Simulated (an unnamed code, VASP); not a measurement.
# Cross-check of MoSe2 between VASP and the unnamed code

Wanted: the spread between two codes on one cell, functional and k mesh. Of the first pair: The structure shown is the start of the unnamed-code relaxation below; VASP solves that cell, so the two are compared at the walk's first step.

Program: the unnamed code. Level of theory: plane waves, with VASP 6.6.1 beside it; PBEsol. Results are calculated unless marked as measured.

## (1) Set-up

The cell holds 3 atoms: 1 Mo and 2 Se. Its edges and angles: a = 3.288 Å, b = 3.288 Å, c = 30.250 Å, α = 90.0°, β = 90.0°, γ = 120.0°. As first built, before any earlier steps moved the atoms or strained the cell (in the runner's words): one layer cut from the layered crystal. Vacuum lies along c. The height across the vacuum is the one that the program set for its solve, not the one typed.

## (2) the unnamed code: relaxation, PBEsol

The unnamed code runs on its default PAW (the set named soft_2) files.

The two programs are compared at the cell with which this relaxation starts, whose forces are those of its first step.

Contents of input.yaml:

```yaml
crystal:
  lattice:
    - [3.2880000014, 0.0, 0.0]
    - [-1.6440000007, 2.8474915288, 0.0]
    - [0.0, 0.0, 19.225]
  atoms:
    - { symbol: Mo, position: [0.0, 0.0, 0.5] }
    - { symbol: Se, position: [0.3333333333, 0.6666666667, 0.41612484] }
    - { symbol: Se, position: [0.3333333333, 0.6666666667, 0.58387516] }
  periodic: [true, true, false]
kpoints:
  mp_grid: { grid: [8, 8, 1] }
scf:
  occupations: { method: fermi_dirac, width: 0.05 }
hamiltonian:
  xc: pbesol
output:
  forces: true
  stress: true
relax:
  f_tol: 0.02
  max_steps: 50
  cell: {}
```

Started as:

```
$ dft run input.yaml --threads 2 --pin off --max-ram 6144MiB --backend cpu --events-out ev --progress --plain --runs-dir out
```

Numbers of over 12 decimals in the logs are rounded to 6 here.

The program printed:

```text
Warning: crystal.periodic: the lattice vector that does not repeat stood 0.000° off the slab's normal, 19.225 Å along it as the deck builds it. The run solves the slab on a vector along the normal, 30.250 Å long, with every atom where it was (on the deck's vector they left 16.00 Å outside them, and the widest stretch free of ions among them is 1.61 Å). A fractional position that the run reports is one of the run's ce [...]
crystal.periodic: the lattice vector that does not repeat stood 0.000° off the slab's normal, 19.225 Å along it as the deck builds it. The run solves the slab on a vector along the normal, 30.250 Å long, with every atom where it was (on the deck's vector they left 16.00 Å outside them, and the widest stretch free of ions among them is 1.61 Å). A fractional position that the run reports is one of the run's cell, which [...]
Engine: dft, aarch64-unknown-linux-gnu
Pseudopotentials: kind: paw
Pseudopotential: Mo, paw, valence charge 14, recommended cutoff 420 eV (normal), Mo.paw
Pseudopotential: Se, paw, valence charge 16, recommended cutoff 420 eV (normal), Se.paw
Functional definition: PBEsol
  exchange = pbesol_x
  correlation = pbesol_c
Crystal: 3 atoms, lattice volume = 283.217 Å³
Basis set: ecut = 420 eV, 5645 PW (Γ), exchange–correlation on 48×48×432 points (8 copies of the dense FFT grid, shifted against one another)
Bands: 28, of which v1, the nominal top of the filled ones, is band 23 counted from 1 (22 counted from 0)
Symmetry: 12 space group operations
Space group: P-6m2 (ITA 187), of the structure as read, at distance tolerance 6.6e-5 Å
k-points: 10 of 64 (time reversal used)
Non-local potential: Mo, projectors of the file, l = 0: 3, l = 1: 2, l = 2: 2, l = 3: 1
Non-local potential: Se, projectors of the file, l = 0: 2, l = 1: 2, l = 2: 3, l = 3: 1
PAW form: soft (Blöchl's): semilocal exchange-correlation on the pseudo side does not see the compensation charge
PAW frozen core: Mo, regenerated for the run's functional, and the local potential with it (the file was generated under x = pbe(κ = 0.804, μ = 0.219515), c = pbe(β = 0.066725))
PAW frozen core: Se, regenerated for the run's functional, and the local potential with it (the file was generated under x = pbe(κ = 0.804, μ = 0.219515), c = pbe(β = 0.066725))
PAW one-centre angular grid: Mo, 590 points (default); XC on 64 Gauss nodes
PAW one-centre angular grid: Se, 590 points (default); XC on 64 Gauss nodes
Initial density: superposition of atomic densities (neutral atoms: chi_scale 0, normalization atom), corrected by the library's trained network
Initial wavefunctions: pseudopotential atomic-orbital guess
Functional: x = pbesol(κ = 0.804, μ = 0.123457), c = pbesol(β = 0.046)
SCF iter   1: F=—  HF=-15747.952324 eV  |F-HF|=—  |Δ(HF+E_count)|=         —  Δρ=2.51e-3  dr2=7.30e-3  ethr=1.77e-3  ⟨swp⟩=13.9  Hψ=1931  notcnv=0
[...]
SCF iter   6: F=—  HF=-15747.944303 eV  |F-HF|=—  |Δ(HF+E_count)|=   9.11e-7  Δρ=2.97e-5  dr2=2.62e-6  ethr=1.56e-7  ⟨swp⟩=3.1  Hψ=541  notcnv=0
SCF iter   7: F=-15747.944303 eV  HF=-15747.944303 eV  |F-HF|=7.65e-8  |Δ(HF+E_count)|=   2.26e-7  Δρ=4.37e-6  dr2=1.75e-7  ethr=6.52e-10  ⟨swp⟩=5.5  Hψ=1620  notcnv=0
SCF 2 converged in 7 iterations: F = -15747.944303 eV  dr2 = 1.75e-7
relax step   2: F+E_penalty+E_count = -15747.94430304 eV  Δ(F+E_penalty+E_count) = +1.405e-2 eV  max|allowed force component| = 8.117e-1 eV/Å  Δτ_max = 0.1133 Å  P = -0.262 N/m  Ω = 274.326 Å³  energy of the carried Pulay correction = +2.581e-4 eV  fix = [c, alpha, beta]  (7 SCF iters, dr2 threshold 3.00e-7 eV, rejected (line search))
[...]
relax step   3: F+E_penalty+E_count = -15747.99438797 eV  Δ(F+E_penalty+E_count) = -3.603e-2 eV  max|allowed force component| = 4.610e-2 eV/Å  Δτ_max = 0.0535 Å  P = -0.066 N/m  Ω = 279.592 Å³  energy of the carried Pulay correction = +1.042e-4 eV  fix = [c, alpha, beta]  reactions: c -0.000 N/m  (10 SCF iters, accepted)
[...]
relax step   4: F+E_penalty+E_count = -15747.99451307 eV  Δ(F+E_penalty+E_count) = -1.251e-4 eV  max|allowed force component| = 2.819e-3 eV/Å  Δτ_max = 0.0028 Å  P = -0.009 N/m  Ω = 279.716 Å³  energy of the carried Pulay correction = +1.006e-4 eV  fix = [c, alpha, beta]  reactions: c -0.000 N/m  (5 SCF iters, dr2 threshold 1.33e-7 eV, accepted)
[...]
relax step   5: F+E_penalty+E_count = -15747.99442045 eV  Δ(F+E_penalty+E_count) = +9.262e-5 eV  max|allowed force component| = 2.766e-3 eV/Å  Δτ_max = 0.0000 Å  P = -0.009 N/m  Ω = 279.716 Å³  fix = [c, alpha, beta]  reactions: c -0.000 N/m  stress off target by 8.96e-3 N/m on what of the cell is left free  SCF on the basis re-selected at this cell (its energy is not comparable with the rows above)  (7 SCF iters)
basis re-selected at this cell: Δ(F+E_penalty+E_count) = +9.262e-5 eV, ΔP = +0.000 N/m vs the last step (what re-selecting the basis moved, of the pressure what is left beyond the Pulay correction that the steps carried, after the strain that the cell walked since its last selection, with what the two solves' SCF thresholds leave and, on support functions, any second-order correction that the steps lacked; it is no m [...]
SCF converged after 7 iterations
Free energy (F): -15747.994420 eV
Harris-Foulkes:  -15747.994420 eV  (|F-HF|=1.02e-10)
Internal energy: -15747.994420 eV  (E = F + TS)
E sigma→0 (E₀):  -15747.994420 eV
Fermi energy:    -4.584263 eV
--- Per-component energies (eV) ---
  E_band       = -1614.056182
  E_kinetic    = 680.245714
  E_local      = -127037.959917  (includes V_loc(G=0)·N_el)
  E_nonlocal   = -1039.939675
  E_hartree    = 62959.808626
  E_xc         = -390.136777
  E_vxc        = -426.022579  (∫ρ·V_xc dr)
  E_paw        = -6879.798924  (= ΣΔE_a)
  E_vpaw       = 290.003774  (= ΣTr[D̂ρ^β])
  E_aug_tail   = -0.001165  (compensation charges beyond the density's cutoff)
  E_ewald      = 55957.561498
  E_core_change = 2.226200  (= ΣΔE_core)
  E_smearing   = -0.000000  (= −TS)
  E_closure    = 0.000000  (closes the sum)
  Σ components = -15747.994420   (vs F -15747.994420, Δ=0.00e0)
--- Forces (eV/Å), atoms counted from 1 ---
  atom   1  Mo    -0.00000000     0.00000000     0.00000000
  atom   2  Se     0.00000000    -0.00000000     0.00276637
  atom   3  Se     0.00000000    -0.00000000    -0.00276637
  max |Σ_I F_I| component: 4.63e-18 eV/Å
--- 2D stress c σ (N/m, compression-positive) ---
       -0.008956       0.000000       0.000000
        0.000000      -0.008956       0.000000
        0.000000       0.000000       0.000000
  P = ½ c Tr σ = -0.0090 N/m
--- Relaxed structure (4 steps of the walk, 3 accepted, 1 SCFs on fresh bases) ---
  F+E_penalty+E_count = -15747.99442045 eV   max|allowed force component| = 2.766e-3 eV/Å   (the final SCF, on the basis selected at the relaxed cell)
  cell:  # Å, volume = 279.7162 Å³
    - [3.267614, 0.0, 0.0]
    - [-1.633807, 2.829837, 0.0]
    - [0.0, 0.0, 30.250000]
  atoms:
    - { symbol: Mo, position: [0.0, -2.8783559898885975e-17, 0.317769] }
    - { symbol: Se, position: [0.333333, 0.666667, 0.262786] }
    - { symbol: Se, position: [0.333333, 0.666667, 0.372751] }
```

Wall time 18 s (2 threads of Arm Neoverse V1, shared host); peak memory 0.48 GiB.

In the SCF lines HF is the Harris–Foulkes energy and dr2 the Hartree energy of the density residual, in eV; the loop may stop once dr2 is under the threshold and the program's other checks hold. Hψ counts applications of the Hamiltonian.

## (3) VASP: single point, PBEsol, start cell, pair 1

The same cell, functional, mesh and smearing now go to VASP, with its own data sets.

Lines of VASP's logs that name or quote its potential files are left out.

Contents of INCAR:

```
SYSTEM = MoSe2
PREC = Accurate
ENCUT = 400
EDIFF = 1E-06
NELM = 120
ISMEAR = -1
SIGMA = 0.05
LREAL = .FALSE.
ALGO = Normal
GGA = PS
NBANDS = 19
LASPH = .TRUE.
LORBIT = 11
LWAVE = .FALSE.
LCHARG = .FALSE.
ISIF = 2
LDIPOL = .TRUE.
IDIPOL = 3
DIPOL = 0.5 0.5 0.318
LVHAR = .TRUE.
GGA_COMPAT = .FALSE.
EFERMI = MIDGAP
NELMDL = -8
```

Contents of POSCAR:

```
MoSe2
1.0
    3.2880000000      0.0000000000      0.0000000000
   -1.6440000000      2.8474920000      0.0000000000
    0.0000000000      0.0000000000     30.2500000000
Mo Se
1 2
Direct
    0.0000000000      0.0000000000      0.3177685950
    0.3333333333      0.6666666667      0.2644628099
    0.3333333333      0.6666666667      0.3710743802
```

Contents of KPOINTS:

```
Automatic mesh
0
Gamma
8 8 1
0 0 0
```

The projector-augmented-wave data sets are Mo_sv and Se (PBE family, release 64).

Started as:

```
$ mpirun -np 1 vasp_std
```

The program printed:

```text
[banner, memory and clock lines left out]
running    1 mpi-ranks, on    1 nodes
 distrk:  each k-point on    1 cores,    1 groups
 distr:  one band on    1 cores,    1 groups

 POSCAR found type information on POSCAR MoSe
 POSCAR found :  2 types and       3 ions
|                                                                             |
|               ----> ADVICE to this user running VASP <----                  |
|                                                                             |
|     You enforced a specific xc type in the INCAR file but a different       |
|     [... a line on the potential file left out ...]
|     I HOPE YOU KNOW WHAT YOU ARE DOING!                                     |
|                                                                             |

 LDA part: xc-table for (Slater+PW92), standard interpolation
 POSCAR, INCAR and KPOINTS ok, starting setup
 FFT: planning ... GRIDC
 FFT: planning ... GRID_SOFT
 FFT: planning ... GRID
 WAVECAR not read
 entering main loop
       N       E                     dE             d eps       ncg     rms          rms(c)
DAV:   1     0.129061321211E+03    0.12906E+03   -0.11470E+04   532   0.823E+02
DAV:   2    -0.118780488633E+02   -0.14094E+03   -0.13791E+03   526   0.192E+02
DAV:   3    -0.224964288951E+02   -0.10618E+02   -0.10571E+02   530   0.500E+01
DAV:   4    -0.226032038274E+02   -0.10677E+00   -0.10645E+00   497   0.543E+00
DAV:   5    -0.226047113462E+02   -0.15075E-02   -0.15072E-02   476   0.616E-01
DAV:   6    -0.226047495104E+02   -0.38164E-04   -0.38164E-04   511   0.912E-02
DAV:   7    -0.226047507433E+02   -0.12329E-05   -0.12329E-05   498   0.145E-02
DAV:   8    -0.226047507926E+02   -0.49302E-07   -0.49179E-07   444   0.263E-03    0.202E+01
DAV:   9    -0.218916264000E+02    0.71312E+00   -0.74093E+00   394   0.166E+01    0.551E+00
DAV:  10    -0.217512910094E+02    0.14034E+00   -0.44154E+00   398   0.115E+01    0.530E+00
DAV:  11    -0.215527446601E+02    0.19855E+00   -0.94634E-01   410   0.577E+00    0.959E-01
DAV:  12    -0.215505481238E+02    0.21965E-02   -0.38122E-02   457   0.113E+00    0.653E-01
DAV:  13    -0.215488665582E+02    0.16816E-02   -0.82482E-03   430   0.606E-01    0.100E-01
DAV:  14    -0.215486327102E+02    0.23385E-03   -0.44117E-04   486   0.123E-01    0.548E-02
[...]
DAV:  19    -0.215492297531E+02   -0.74384E-04   -0.45785E-06   465   0.757E-03    0.255E-03
DAV:  20    -0.215492740581E+02   -0.44305E-04   -0.19532E-06   399   0.572E-03    0.252E-03
DAV:  21    -0.215492879897E+02   -0.13932E-04   -0.70196E-07   395   0.265E-03    0.154E-03
DAV:  22    -0.215493005030E+02   -0.12513E-04   -0.40706E-07   348   0.235E-03    0.698E-04
DAV:  23    -0.215493063037E+02   -0.58006E-05   -0.16026E-07   339   0.111E-03    0.385E-04
DAV:  24    -0.215493091734E+02   -0.28698E-05   -0.60623E-08   328   0.675E-04    0.172E-04
DAV:  25    -0.215493104406E+02   -0.12672E-05   -0.13599E-08   280   0.370E-04    0.926E-05
DAV:  26    -0.215493107165E+02   -0.27587E-06   -0.23257E-09   259   0.220E-04
   1 F= -.21549311E+02 E0= -.21549311E+02  d E =-.112116E-07
```

(Continued in part 2 of 2.)

[Lines on the potential files, build, host, timing and source positions are cut from VASP's logs without a mark.]

[Logs are printed without paths, hosts, clocks, repeated set-up lines and the standing remarks that a program may print on its own settings, such as how far it seeks lower states.]

[Hosts, paths, dates, database ids (printed as entryN), source tags and the programs' standing remarks are cut or masked in the printed files.]

[VASP runs that did not converge can be left out without a line of their own.]
